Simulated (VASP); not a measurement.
# Au2S (P1) in VASP: further runs

The runs below take Au2S through single point, with r2SCAN.

All numbers are computed with VASP 6.6.1; they aren't measurements. Logs are shortened: lines on timing, memory, paths and dates and some standing lists are left out, and cuts for length are marked.

## (1) The cell of the first run

The typed cell holds 6 atoms: a = 5.280 Å, b = 5.280 Å, c = 5.280 Å, α = 90.00°, β = 90.00°, γ = 90.00°.

## (2) Single point, r2SCAN

POSCAR reads:

```
Au2S
1.0
    5.2798264155      0.0000000000      0.0000000000
    0.0000000000      5.2798264155      0.0000000000
    0.0000000000      0.0000000000      5.2798264155
S Au
2 4
Direct
   -0.0052414602     -0.0018421060      0.0006253993
    0.5004225124      0.4926817276      0.5011772721
    0.2497741206      0.2493326288      0.2478643988
    0.2509332496      0.7507002481      0.7539365287
    0.7503612218      0.7488473463      0.2490814842
    0.7497157460      0.2526107669      0.7488242394
```

INCAR.step1 reads:

```
PREC = Accurate
ENCUT = 520
ISMEAR = -1
SIGMA = 0.02
LREAL = False
LASPH = True
NELM = 80
NBANDS = 37
GGA = PE
ALGO = Normal
EDIFF = 1E-4
LWAVE = True
LCHARG = False
```

INCAR.step2 reads:

```
PREC = Accurate
ENCUT = 520
EDIFF = 1E-6
ISMEAR = -1
SIGMA = 0.02
LREAL = False
LASPH = True
NELM = 80
ALGO = Normal
ISIF = 2
LWAVE = False
LCHARG = False
METAGGA = R2SCAN
LMIXTAU = True
NBANDS = 37
ISTART = 1
```

KPOINTS reads:

```
Automatic mesh
0
Gamma
  4 4 4
```

Potentials or basis: VASP PAW PBE potentials, release 64 (S, Au).

Launch:

```
cat potpaw_PBE.64/S/POTCAR potpaw_PBE.64/Au/POTCAR > POTCAR
cp INCAR.step1 INCAR
mpirun -np 1 vasp_std > vasp.out
cp INCAR.step2 INCAR
mpirun -np 1 vasp_std > vasp.out
```

OUTCAR:

```text
PREC = Accurate
   ENCUT = 520
   EDIFF = 1E-6
   ISMEAR = -1
   LREAL = False
   LASPH = True
   NELM = 80
   ISIF = 2
   METAGGA = R2SCAN
   ISTART = 1

 ion  position               nearest neighbor table
   1  0.995  0.998  0.001-   5 2.26   4 2.29   6 2.29   3 2.30
   2  0.500  0.493  0.501-   6 2.25   3 2.28   5 2.31   4 2.32
   3  0.250  0.249  0.248-   2 2.28   1 2.30
   4  0.251  0.751  0.754-   1 2.29   2 2.32
   5  0.750  0.749  0.249-   1 2.26   2 2.31
   6  0.750  0.253  0.749-   2 2.25   1 2.29

  LATTYP: Found a simple cubic cell.
 ALAT       =     5.2798264155

  Lattice vectors:

 A1 = (   5.2798264155,   0.0000000000,   0.0000000000)
 A2 = (   0.0000000000,   5.2798264155,   0.0000000000)
 A3 = (   0.0000000000,   0.0000000000,   5.2798264155)

Analysis of symmetry for initial positions (statically):
=====================================================================
 Subroutine PRICEL returns:
 Original cell was already a primitive cell.

 Routine SETGRP: Setting up the symmetry group for a
 simple cubic supercell.

 Subroutine GETGRP returns: Found  1 space group operations
 (whereof  1 operations were pure point group operations)
 out of a pool of 48 trial point group operations.

The static configuration has the point symmetry C_1 .

Analysis of symmetry for dynamics (positions and initial velocities):
=====================================================================
 Subroutine PRICEL returns:
 Original cell was already a primitive cell.

 Routine SETGRP: Setting up the symmetry group for a
 simple cubic supercell.

 Subroutine GETGRP returns: Found  1 space group operations
 (whereof  1 operations were pure point group operations)
 out of a pool of 48 trial point group operations.

The dynamic configuration has the point symmetry C_1 .

 Subroutine INISYM returns: Found  1 space group operations
 (whereof  1 operations are pure point group operations),
 and found     1 'primitive' translations

----------------------------------------------------------------------------------------

                                     Primitive cell

  volume of cell :     147.1834

  direct lattice vectors                    reciprocal lattice vectors
     5.279826415  0.000000000  0.000000000     0.189400166  0.000000000  0.000000000
     0.000000000  5.279826415  0.000000000     0.000000000  0.189400166  0.000000000
     0.000000000  0.000000000  5.279826415     0.000000000  0.000000000  0.189400166

  length of vectors
     5.279826415  5.279826415  5.279826415     0.189400166  0.189400166  0.189400166

  position of ions in fractional coordinates (direct lattice)
     0.994758540  0.998157894  0.000625399
     0.500422512  0.492681728  0.501177272
     0.249774121  0.249332629  0.247864399
     0.250933250  0.750700248  0.753936529
     0.750361222  0.748847346  0.249081484
     0.749715746  0.252610767  0.748824239

  ion indices of the primitive-cell ions
   primitive index   ion index
                 1           1
                 2           2
                 3           3
                 4           4
                 5           5
                 6           6

----------------------------------------------------------------------------------------

 KPOINTS: Automatic mesh

Automatic generation of k-mesh.
 Grid dimensions read from file:
 generate k-points for:    4    4    4

 Generating k-lattice:

  Cartesian coordinates                     Fractional coordinates (reciprocal lattice)
     0.047350042  0.000000000  0.000000000     0.250000000  0.000000000  0.000000000
     0.000000000  0.047350042  0.000000000     0.000000000  0.250000000  0.000000000
     0.000000000  0.000000000  0.047350042     0.000000000  0.000000000  0.250000000

  Length of vectors
     0.047350042  0.047350042  0.047350042

  Shift w.r.t. Gamma in fractional coordinates (k-lattice)
     0.000000000  0.000000000  0.000000000

 Subroutine IBZKPT returns following result:
 ===========================================

 Found     36 irreducible k-points:

 Following reciprocal coordinates:
            Coordinates               Weight
  0.000000  0.000000  0.000000      1.000000
  0.250000  0.000000  0.000000      2.000000
  0.000000  0.250000  0.000000      2.000000
  0.000000  0.000000  0.250000      2.000000
  0.500000  0.000000  0.000000      1.000000
  0.000000  0.500000  0.000000      1.000000
[... 16 lines left out ...]
  0.250000  0.250000  0.250000      2.000000
 -0.250000  0.250000  0.250000      2.000000
 [... further k-points ...]
   k-points           NKPTS =     36   k-points in BZ     NKDIM =     36   number of bands    NBANDS=     37
   number of dos      NEDOS =    301   number of ions     NIONS =      6
   total plane-waves  NPLWV =  64000
   dimension x,y,z NGX =    40 NGY =   40 NGZ =   40
   dimension x,y,z NGXF=    80 NGYF=   80 NGZF=   80
   ions per type =               2   4
   NGX,Y,Z   is equivalent  to a cutoff of  12.59, 12.59, 12.59 a.u.
   NGXF,Y,Z  is equivalent  to a cutoff of  25.19, 25.19, 25.19 a.u.
 SYSTEM =  unknown system
   PREC   = accura    normal or accurate (medium, high low for compatibility)
   ISTART =      1    job   : 0-new  1-cont  2-samecut
   ICHARG =      0    charge: 1-file 2-atom 10-const
   ISPIN  =      1    spin polarized calculation?
   LNONCOLLINEAR =      F non collinear calculations
   LSORBIT =      F    spin-orbit coupling
   LASPH  =      T    aspherical Exc in radial PAW
   ENCUT  =  520.0 eV  38.22 Ry    6.18 a.u.   9.82  9.82  9.82*2*pi/ulx,y,z
   NELM   =     80;   NELMIN=  2; NELMDL=  0     # of ELM steps
   EDIFF  = 0.1E-05   stopping-criterion for ELM
   LREAL  =      F    real-space projection
   EDIFFG = 0.1E-04   stopping-criterion for IOM
   NSW    =      0    number of steps for IOM
   IBRION =     -1    ionic relax: 0-MD 1-quasi-New 2-CG
   NFREE  =      0    steps in history (QN), initial steepest desc. (CG)
   ISIF   =      2    stress and relaxation
   ISYM   =      2    0-nonsym 1-usesym 2-fastsym
   POTIM  = 0.5000    time-step for ionic-motion
   TEBEG  =    0.0;   TEEND  =   0.0 temperature during run
   PSTRESS=    0.0 pullay stress
   NELECT =      56.0000    total number of electrons
   NUPDOWN=      -1.0000    fix difference up-down
   EMIN   =  10.00;   EMAX   =-10.00  energy-range for DOS
   EFERMI =   0.00;   METHOD = LEGACY
   ISMEAR =    -1;   SIGMA  =   0.02  broadening in eV -4-tet -1-fermi 0-gaus
   EFERMI_NEDOS =   21; number of points for ismear=-14 and -15
   IALGO  =     38    algorithm
   IMIX   =      4    mixing-type and parameters
     AMIX     =   0.40;   BMIX     =  1.00
     AMIX_MAG =   1.60;   BMIX_MAG =  1.00
  volume/ion in A,a.u.               =      24.53       165.54
  Fermi-wavevector in a.u.,A,eV,Ry     =   1.186273  2.241730 19.146702  1.407243
  Thomas-Fermi vector in A             =   2.322449
   LORBIT       =      0    0 simple, 1 ext, 2 COOP (PROOUT), +10 PAW based schemes
   METAGGA = R2SCAN    functional components
   LHFCALC =     F    Hartree Fock is set to
   AEXX    =    0.0000 exact exchange contribution
   IVDW    =     0    specifies the selected vdW correction
   LEPSILON=     F    determine dielectric tensor
   LRPA    =     F    only Hartree local field effects (RPA)
 non-spin polarized calculation
  energy-cutoff  :      520.00
  volume of cell :      147.18
 maximum number of plane-waves:      3984
   NGX = 19   NGY = 19   NGZ = 19

 number of electron      56.0000012 magnetization

 Free energy of the ion-electron system (eV)
  ---------------------------------------------------
  ext. energy  EPLUGINS =         0.00000000
  ---------------------------------------------------
  free energy    TOTEN  =      -219.09033251 eV

  energy without entropy =     -219.09033251  energy(sigma->0) =     -219.09033251

 E-fermi :   3.5465     XC(G=0): -10.3029

 val. band max:        3.1123675789   @ k =   0.0000   0.0000   0.0000
 cond. band min:       5.5193412446   @ k =   0.0000   0.0000   0.0000
 fundamental gap:      2.4069736656
 Fermi energy:         3.5464559801

 k-point     1 :       0.0000    0.0000    0.0000
  band No.  band energies     occupation
      1     -11.6021      2.00000
      2     -10.1959      2.00000
      3      -3.8634      2.00000
      4      -3.7902      2.00000
      5      -3.7321      2.00000
      6      -0.5506      2.00000
[... 29 lines left out ...]
     36      11.1667      0.00000
     37      11.1691      0.00000

 k-point     2 :       0.2500    0.0000    0.0000
  band No.  band energies     occupation
      1     -11.4321      2.00000
      2     -10.4494      2.00000
      3      -3.7062      2.00000
      4      -3.5826      2.00000
      5      -3.3436      2.00000
      6      -1.2156      2.00000
[... 29 lines left out ...]
     36      10.9458      0.00000
     37      11.0152      0.00000

 k-point     3 :       0.0000    0.2500    0.0000
  band No.  band energies     occupation
      1     -11.4320      2.00000
      2     -10.4495      2.00000
      3      -3.6962      2.00000
      4      -3.5912      2.00000
      5      -3.3455      2.00000
      6      -1.1933      2.00000
[... 29 lines left out ...]
     36      10.9489      0.00000
     37      11.0099      0.00000

 k-point     4 :       0.0000    0.0000    0.2500
  band No.  band energies     occupation
      1     -11.4317      2.00000
      2     -10.4499      2.00000
      3      -3.6631      2.00000
      4      -3.6315      2.00000
      5      -3.3377      2.00000
      6      -1.2128      2.00000
[... 29 lines left out ...]
     36      10.9753      0.00000
     37      10.9851      0.00000
[... 683 lines left out ...]
      1     -10.9878      2.00000
      2     -10.9342      2.00000
      3      -3.6752      2.00000
      4      -3.5502      2.00000
      5      -2.3102      2.00000
      6      -2.2599      2.00000
[... 29 lines left out ...]
     36      11.4306      0.00000
     37      11.9022      0.00000

 k-point    23 :       0.2500    0.2500    0.2500
  band No.  band energies     occupation
      1     -11.2769      2.00000
      2     -10.6238      2.00000
      3      -3.7161      2.00000
      4      -3.5921      2.00000
      5      -2.6393      2.00000
      6      -2.1442      2.00000
[... 29 lines left out ...]
     36      10.9753      0.00000
     37      12.3073      0.00000

 k-point    24 :      -0.2500    0.2500    0.2500
  band No.  band energies     occupation
      1     -11.2961      2.00000
      2     -10.5981      2.00000
      3      -3.7286      2.00000
      4      -3.6556      2.00000
      5      -2.5830      2.00000
      6      -2.1486      2.00000
[... 29 lines left out ...]
     36      10.9545      0.00000
     37      12.2632      0.00000

 [... further k-points ...]

------------------------ aborting loop because EDIFF is reached ----------------------------------------

  FORCE on cell =-STRESS in cart. coord.  units (eV):
  Direction    XX          YY          ZZ          XY          YZ          ZX
  --------------------------------------------------------------------------------------
  -------------------------------------------------------------------------------------
  Total       -0.0989834     -0.1358793     -0.0982594     -0.0890911     -0.6331070      0.5877493
  in kB       -1.0774918     -1.4791252     -1.0696111     -0.9698088     -6.8917385      6.3979930
  external PRESSURE =      -1.2087427 kB  Pullay stress =       0.0000000 kB

 VOLUME and BASIS-vectors are now :
 -----------------------------------------------------------------------------
  energy-cutoff  :      520.00
  volume of cell :      147.18
      direct lattice vectors                 reciprocal lattice vectors
     5.279826415  0.000000000  0.000000000     0.189400166  0.000000000  0.000000000
     0.000000000  5.279826415  0.000000000     0.000000000  0.189400166  0.000000000
     0.000000000  0.000000000  5.279826415     0.000000000  0.000000000  0.189400166

 POSITION                                       TOTAL-FORCE (eV/Angst)
 -----------------------------------------------------------------------------------
      5.25215      5.27010      0.00330         0.321961      0.241740     -0.113346
      2.64214      2.60127      2.64613        -0.198434      0.713601     -0.182408
      1.31876      1.31643      1.30868        -0.123824     -0.141936     -0.022237
      1.32488      3.96357      3.98065         0.076178     -0.206776     -0.169354
      3.96178      3.95378      1.31511        -0.269038     -0.270237      0.247994
      3.95837      1.33374      3.95366         0.193157     -0.336392      0.239351
 -----------------------------------------------------------------------------------
    total drift:                                0.000354     -0.000190      0.000040

  FREE ENERGIE OF THE ION-ELECTRON SYSTEM (eV)
  ---------------------------------------------------
  free  energy   TOTEN  =      -219.0903325080 eV

  energy  without entropy=     -219.0903325080  energy(sigma->0) =     -219.09033251
```

Wall time 14 min (1 thread of Intel Xeon 8259CL, shared host); peak memory 0.35 GiB.

What came out:

| Item | Value |
| --- | --- |
| Free energy | -219.0903 eV |
| Pressure | -0.1 GPa |
| Largest force | 0.763 eV/Å |
| Band gap on the k mesh | 2.41 eV |

Forces on the atoms (eV/Å):
```
S    0.322  0.242 -0.113
S   -0.198  0.714 -0.182
Au  -0.124 -0.142 -0.022
Au   0.076 -0.207 -0.169
Au  -0.269 -0.270  0.248
Au   0.193 -0.336  0.239
```

Caveat: the atoms stand as in a frame of molecular dynamics; the PAW data sets were made with another functional, which shifts forces and pressure a little; spin-orbit coupling is left out, which moves the levels of the heavy elements.

## (3) Single point, r2SCAN

POSCAR reads:

```
Au2S
1.0
    5.2798264155      0.0000000000      0.0000000000
    0.0000000000      5.2798264155      0.0000000000
    0.0000000000      0.0000000000      5.2798264155
S Au
2 4
Direct
   -0.0085536903     -0.0022576500      0.0005803221
    0.4996577146      0.4896164753      0.5012651538
    0.2494284653      0.2485297615      0.2457092143
    0.2519397221      0.7511996963      0.7577084330
    0.7504606569      0.7474340422      0.2484017270
    0.7496189625      0.2548943647      0.7478802690
```

INCAR.step1 reads:

```
ALGO = Normal ; EDIFF = 1E-4
ENCUT = 520 ; GGA = PE
ISMEAR = -1 ; LASPH = T
LCHARG = F ; LREAL = F
LWAVE = T ; NBANDS = 37
NELM = 80 ; PREC = Accurate
SIGMA = 0.02
```

INCAR.step2 reads:

```
ALGO = Normal ; EDIFF = 1E-7
ENCUT = 520 ; ISIF = 2
ISMEAR = -1 ; ISTART = 1
LASPH = T ; LCHARG = F
LMIXTAU = T ; LREAL = F
LWAVE = F ; METAGGA = R2SCAN
NBANDS = 37 ; NELM = 80
PREC = Accurate ; SIGMA = 0.02
```

KPOINTS reads:

```
k-points
0
Gamma
  4 4 4
```

Potentials or basis: VASP PAW PBE potentials, release 64 (S, Au).

Launch:

```
cat potpaw_PBE.64/S/POTCAR potpaw_PBE.64/Au/POTCAR > POTCAR
cp INCAR.step1 INCAR
mpirun -np 1 vasp_std > vasp.out
cp INCAR.step2 INCAR
mpirun -np 1 vasp_std > vasp.out
```

Wall time 15 min (1 thread of Intel Xeon 8259CL, shared host); peak memory 0.35 GiB.

Results (log left out):

```
Free energy            : -219.0602 eV
Pressure               : -0.1 GPa
Largest force          : 1.089 eV/Å
Band gap on the k mesh : 2.37 eV
```

Forces on the atoms (eV/Å):
```
S    0.476  0.324 -0.155
S   -0.290  1.017 -0.263
Au  -0.168 -0.167  0.011
Au   0.096 -0.304 -0.289
Au  -0.395 -0.358  0.344
Au   0.281 -0.511  0.352
```

Stress tensor (GPa, compression positive):
```
-0.03 -0.16  0.95
-0.16 -0.12 -1.01
 0.95 -1.01 -0.04
```

Levels at points of the mesh, in eV from the valence-band top:
| k point | band 26 | band 27 | band 28 | band 29 | band 30 | band 31 |
| --- | --- | --- | --- | --- | --- | --- |
| (0.00, 0.00, 0.00) | -0.06 | -0.03 | 0.00 | 2.37 | 2.42 | 2.51 |
| (0.50, 0.00, 0.00) | -0.60 | -0.46 | -0.39 | 4.45 | 4.57 | 4.71 |
| (0.00, 0.50, 0.00) | -0.61 | -0.46 | -0.40 | 4.44 | 4.55 | 4.69 |
| (0.00, 0.00, 0.50) | -0.66 | -0.44 | -0.42 | 4.45 | 4.55 | 4.66 |
| (0.50, 0.50, 0.00) | -0.69 | -0.60 | -0.54 | 2.72 | 2.93 | 4.35 |
| (0.00, 0.50, 0.50) | -0.62 | -0.61 | -0.56 | 2.77 | 2.88 | 4.27 |
| (0.50, 0.00, 0.50) | -0.67 | -0.61 | -0.53 | 2.75 | 2.90 | 4.28 |
| (0.50, 0.50, 0.50) | -0.74 | -0.72 | -0.70 | 3.84 | 3.92 | 4.00 |

Caveat: the atoms stand as in a frame of molecular dynamics; the PAW data sets were made with another functional, which shifts forces and pressure a little; spin-orbit coupling is left out, which moves the levels of the heavy elements. r2SCAN opens gaps a little over a GGA but as a rule still falls short of measured ones.

(Continued in part 2 of 2.)
